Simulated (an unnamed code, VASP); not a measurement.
**BaS in two plane-wave programs**

Aim: how closely do two programs agree when they are given the same cell, functional and k mesh?

Main program and level: unnamed code; plane waves, with VASP 6.6.1 beside it; relaxation of cell and atoms at PBEsol, spin-orbit coupling.

### 1. Set-up

Symmetry: Fm-3m, No. 225, cubic system. The conventional cell has a = 6.388 Å, b = 6.388 Å, c = 6.388 Å, α = 90.00°, β = 90.00°, γ = 90.00°. Nearest to Ba lie 6 S at 3.19 Å. Nearest to S lie 6 Ba at 3.19 Å. Farther neighbours and most contacts between anions are not listed.

### 2. The unnamed code: relaxation of cell and atoms, PBEsol, spin-orbit coupling

The unnamed code runs on its fully relativistic PAW (standard-fr) files.

The relaxed volume is the usual yardstick between codes: its relative difference is about their pressure difference at one cell divided by the bulk modulus.

The input, input.yaml:

```yaml
crystal:
  lattice:
    - [0.0, 3.19375, 3.19375]
    - [3.19375, 0.0, 3.19375]
    - [3.19375, 3.19375, 0.0]
  atoms:
    - { symbol: Ba, position: [0.0, 0.0, 0.0] }
    - { symbol: S, position: [0.5, 0.5, 0.5] }
hamiltonian:
  xc: pbesol
  pseudopotentials: { kind: paw_fr }
magnetization:
  noncollinear: true
  spin_orbit: true
kpoints:
  mp_grid: { grid: [6, 6, 6] }
scf:
  occupations: { method: gaussian, width: 0.03 }
relax:
  f_tol: 0.01
  max_steps: 60
  cell: { stress_tol: 0.05 }
output:
  forces: true
  stress: true
  write_density: true
  write_potential: true
  elf: true
  volumetric_format: npy
```

Command:

```sh
$ dft run input.yaml --threads 4 --pin off --max-ram 9216MiB --backend cpu --events-out ev --progress --plain --runs-dir out
```

Numbers of over 12 decimals in the logs are rounded to 6 here.

Output:

```text
Engine: dft, x86_64-unknown-linux-gnu
Pseudopotentials: kind: paw_fr
Pseudopotential: Ba, paw_fr, valence charge 10, recommended cutoff 420 eV (normal), Ba.paw#standard-fr
Pseudopotential: S, paw_fr, valence charge 6, recommended cutoff 420 eV (normal), S.paw#standard-fr
Functional definition: PBEsol
  exchange = pbesol_x
  correlation = pbesol_c
non-collinear run that drives no moment, with spin-orbit: no starting moment large enough to seed its density (crystal.atoms[].spin), no starting occupations that ask for one, no magnetisation constraint and no magnetic field, so the semilocal B_xc is pinned to zero
Crystal: 2 atoms, lattice volume = 65.153 Å³
Basis set: ecut = 420 eV, 1243 PW (Γ), exchange–correlation on 64×64×64 points (8 copies of the dense FFT grid, shifted against one another)
Bands: 24, of which v1, the nominal top of the filled ones, is band 16 counted from 1 (15 counted from 0)
Symmetry: 48 space group operations + 48 with time reversal
Magnetic group: BNS 225.117 (UNI 1619), of the structure as read, at distance tolerance 4.0e-5 Å
k-points: 16 of 216
Projection manifold: j_resolved (fully-relativistic pseudo-atomic orbitals)
Non-local potential: Ba, projectors of the file, l = 0: 3, l = 1: 4, l = 2: 4, l = 3: 4
Non-local potential: S, projectors of the file, l = 0: 2, l = 1: 4, l = 2: 4
PAW form: soft (Blöchl's): semilocal exchange-correlation on the pseudo side does not see the compensation charge
PAW frozen core: Ba, regenerated for the run's functional, and the local potential with it (the file was generated under x = pbe(κ = 0.804, μ = 0.219515), c = pbe(β = 0.066725))
PAW frozen core: S, regenerated for the run's functional, and the local potential with it (the file was generated under x = pbe(κ = 0.804, μ = 0.219515), c = pbe(β = 0.066725))
PAW one-centre angular grid: Ba, 194 points (default); XC on 64 Gauss nodes
PAW one-centre angular grid: S, 110 points (default); XC on 64 Gauss nodes
Initial density: superposition of atomic densities (chi_scale 0.1, normalization cell, long waves kept (reshape's long-wave potential 0.00 eV rms))
Initial wavefunctions: pseudopotential atomic-orbital guess
Functional: x = pbesol(κ = 0.804, μ = 0.123457), c = pbesol(β = 0.046)
SCF iter   1: F=—  HF=-6756.619387 eV  |F-HF|=—  |Δ(HF+E_count)|=         —  Δρ=2.29e-2  dr2=5.67e-1  dr2_m=0.00e0 (ungated)  ethr=3.10e-3  |M|=0.00e0 ∫|m|=0.00e0 μB  |m|>n=0.0e0 m-floor=0.0e0 τ_xc=0.0e0  β_m=0.30  ⟨swp⟩=11.4  Hψ=1323  notcnv=0
preconditioner: auto → none  [insulator: Δε(μ)=1.636 eV  Ē_g=11.860 eV  σ=0.030 eV  W_gap=1.00  n_scr=14 (ndim 8)  ℏωp=17.2 eV  f_vac=0.000  D(μ)=0.00/eV (n_scr^D=0)  ε∞_Penn≈3.1]
SCF iter   2: F=—  HF=-6756.479503 eV  |F-HF|=—  |Δ(HF+E_count)|=   1.40e-1  Δρ=1.23e-2  dr2=1.52e-1  dr2_m=0.00e0 (ungated)  ethr=3.10e-3  |M|=0.00e0 ∫|m|=0.00e0 μB  |m|>n=0.0e0 m-floor=0.0e0 τ_xc=0.0e0  β_m=0.42  ⟨swp⟩=4.0  Hψ=424  notcnv=0  defer=50
SCF iter   3: F=—  HF=-6756.460369 eV  |F-HF|=—  |Δ(HF+E_count)|=   1.91e-2  Δρ=5.14e-3  dr2=1.97e-2  dr2_m=0.00e0 (ungated)  ethr=9.52e-4  |M|=0.00e0 ∫|m|=0.00e0 μB  |m|>n=0.0e0 m-floor=0.0e0 τ_xc=0.0e0  β_m=0.50  ⟨swp⟩=3.5  Hψ=318  notcnv=0  defer=50
SCF iter   4: F=—  HF=-6756.465027 eV  |F-HF|=—  |Δ(HF+E_count)|=   4.66e-3  Δρ=1.16e-3  dr2=9.45e-4  dr2_m=0.00e0 (ungated)  ethr=1.23e-4  |M|=0.00e0 ∫|m|=0.00e0 μB  |m|>n=0.0e0 m-floor=0.0e0 τ_xc=0.0e0  β_m=0.61  ⟨swp⟩=2.9  Hψ=307  notcnv=0  defer=50
SCF iter   5: F=—  HF=-6756.465500 eV  |F-HF|=—  |Δ(HF+E_count)|=   4.73e-4  Δρ=1.09e-4  dr2=3.63e-6  dr2_m=0.00e0 (ungated)  ethr=5.91e-6  |M|=0.00e0 ∫|m|=0.00e0 μB  |m|>n=0.0e0 m-floor=0.0e0 τ_xc=0.0e0  β_m=0.80  ⟨swp⟩=3.0  Hψ=328  notcnv=0  defer=50
SCF iter   6: F=—  HF=-6756.465504 eV  |F-HF|=—  |Δ(HF+E_count)|=   3.87e-6  Δρ=1.08e-5  dr2=6.87e-8  dr2_m=0.00e0 (ungated)  ethr=6.25e-10  |M|=0.00e0 ∫|m|=0.00e0 μB  |m|>n=0.0e0 m-floor=0.0e0 τ_xc=0.0e0  β_m=0.89  ⟨swp⟩=6.9  Hψ=1244  notcnv=0
SCF iter   7: F=-6756.465504 eV  HF=-6756.465504 eV  |F-HF|=4.51e-10  |Δ(HF+E_count)|=   9.85e-8  Δρ=1.21e-6  dr2=1.77e-9  dr2_m=0.00e0 (ungated)  ethr=4.30e-10  |M|=0.00e0 ∫|m|=0.00e0 μB  |m|>n=0.0e0 m-floor=0.0e0 τ_xc=0.0e0  ⟨swp⟩=5.2  Hψ=1055  notcnv=0
SCF 1 converged in 7 iterations: F = -6756.465504 eV  dr2 = 1.77e-9
  greatest PAW one-centre occupation: 0.955 electrons in one spin orbital (limit 2), on the Ba atom at site 0 (counted from 0), in its partial waves of l = 0
relax step   1: F+E_penalty+E_count = -6756.46550376 eV  Δ(F+E_penalty+E_count) = +0.000e0 eV  max|allowed force component| = 1.939e-30 eV/Å  Δτ_max = 0.0000 Å  P = -1.160 GPa  Ω = 65.153 Å³  (7 SCF iters, dr2 threshold 1.00e-7 eV, accepted)
[...]
relax step   2: F+E_penalty+E_count = -6756.47124281 eV  Δ(F+E_penalty+E_count) = -5.739e-3 eV  max|allowed force component| = 1.257e-30 eV/Å  Δτ_max = 0.0000 Å  P = +0.379 GPa  Ω = 62.946 Å³  energy of the carried Pulay correction = +2.618e-5 eV  (5 SCF iters, dr2 threshold 2.00e-7 eV, accepted)
[...]
relax step   3: F+E_penalty+E_count = -6756.47182966 eV  Δ(F+E_penalty+E_count) = -5.869e-4 eV  max|allowed force component| = 8.710e-31 eV/Å  Δτ_max = 0.0000 Å  P = -0.018 GPa  Ω = 63.476 Å³  energy of the carried Pulay correction = +1.981e-5 eV  (4 SCF iters, dr2 threshold 2.00e-7 eV, accepted)
[...]
relax step   4: F+E_penalty+E_count = -6756.47181113 eV  Δ(F+E_penalty+E_count) = +1.853e-5 eV  max|allowed force component| = 8.710e-31 eV/Å  Δτ_max = 0.0000 Å  P = -0.018 GPa  Ω = 63.476 Å³  stress off target by 1.77e-2 GPa  SCF on the basis re-selected at this cell (its energy is not comparable with the rows above)  (4 SCF iters)
basis re-selected at this cell: Δ(F+E_penalty+E_count) = +1.853e-5 eV, ΔP = +0.000 GPa vs the last step (what re-selecting the basis moved, of the pressure what is left beyond the Pulay correction that the steps carried, after the strain that the cell walked since its last selection, with what the two solves' SCF thresholds leave and, on support functions, any second-order correction that the steps lacked; it is no measure of the basis error at this ecutwfc). The dense FFT grid was sized anew with the basis: this SCF ran on 30×30×30 points, the steps before it on 32×32×32, so part of this shift can come from that change (see relax.cell in the input reference). [rest of the remark cut]
SCF converged after 4 iterations
Magnetization: |M| = 0.0000 μB,  M = (+0.0000, +0.0000, +0.0000) μB
Absolute magnetization: 0.0000 μB (∫|m|)
  site 0: m = (+0.0000, +0.0000, +0.0000) μB, |m| = 0.0000 μB  (R = 1.31 Å)
  site 1: m = (+0.0000, +0.0000, +0.0000) μB, |m| = 0.0000 μB  (R = 1.31 Å)
Free energy (F): -6756.471811 eV
Harris-Foulkes:  -6756.471811 eV  (|F-HF|=9.09e-13)
Internal energy: -6756.471811 eV  (E = F + TS)
E sigma→0 (E₀):  -6756.471811 eV
Fermi energy:    6.967331 eV
--- Per-component energies (eV) ---
  E_band       = -48.372958
  E_kinetic    = 276.623952
  E_local      = -393.061517  (includes V_loc(G=0)·N_el)
  E_nonlocal   = 86.709516
  E_hartree    = 124.018131
  E_xc         = -264.184345
  E_vxc        = -224.476962  (∫ρ·V_xc dr)
  E_paw        = -5729.131481  (= ΣΔE_a)
  E_vpaw       = -42.204241  (= ΣTr[D̂ρ^β])
  E_aug_tail   = -0.000000  (compensation charges beyond the density's cutoff)
  E_ewald      = -857.660356
  E_core_change = 0.214290  (= ΣΔE_core)
  E_smearing   = -0.000000  (= −TS)
  E_closure    = 0.000000  (closes the sum)
  Σ components = -6756.471811   (vs F -6756.471811, Δ=0.00e0)
--- Forces (eV/Å), atoms counted from 1 ---
  atom   1  Ba     0.00000000    -0.00000000    -0.00000000
  atom   2  S      0.00000000    -0.00000000    -0.00000000
  max |Σ_I F_I| component: 3.52e-30 eV/Å
--- Stress (GPa, compression-positive) ---
       -0.017690      -0.000000      -0.000000
       -0.000000      -0.017690      -0.000000
       -0.000000      -0.000000      -0.017690
  P = ⅓ Tr σ = -0.0177 GPa (-0.177 kbar)
--- Band table (eV; the first three rows and the last of 16) ---
  k-point 0: bands = [... 12 lower, 5.9721, 5.9721, 5.9721, 5.9721, 9.5563, 9.5563, 9.7900, 9.7900, ... 4 higher]
  k-point 1: bands = [... 12 lower, 5.5563, 5.5563, 5.6217, 5.6217, 9.7959, 9.7959, 10.1975, 10.1975, ... 4 higher]
  k-point 2: bands = [... 12 lower, 5.0408, 5.0408, 5.0836, 5.0836, 10.3001, 10.3001, 11.2905, 11.2905, ... 4 higher]
  k-point 15: bands = [... 12 lower, 5.4444, 5.4444, 5.6363, 5.6363, 9.0598, 9.0598, 11.3991, 11.3991, ... 4 higher]
--- Relaxed structure (3 steps of the walk, 3 accepted, 1 SCFs on fresh bases) ---
  F+E_penalty+E_count = -6756.47181113 eV   max|allowed force component| = 8.710e-31 eV/Å   (the final SCF, on the basis selected at the relaxed cell)
  cell:  # Å, volume = 63.4757 Å³
    - [0, 3.166109, 3.166109]
    - [3.166109, 0, 3.166109]
    - [3.166109, 3.166109, 0]
  atoms:
    - { symbol: Ba, position: [0, 0, 0] }
    - { symbol: S, position: [0.5, 0.5, 0.5] }
```

It took 4.8 s on 4 threads of Intel Xeon 6975P-C (Granite Rapids), shared host; peak memory 0.62 GiB.

(Part 1 of 2 ends here.)

[Lines on the potential files, build, host, timing and source positions are cut from VASP's logs without a mark.]

[Logs are printed without paths, hosts, clocks, repeated set-up lines and the standing remarks that a program may print on its own settings, such as how far it seeks lower states.]

[Hosts, paths, dates, database ids (printed as entryN), source tags and the programs' standing remarks are cut or masked in the printed files.]
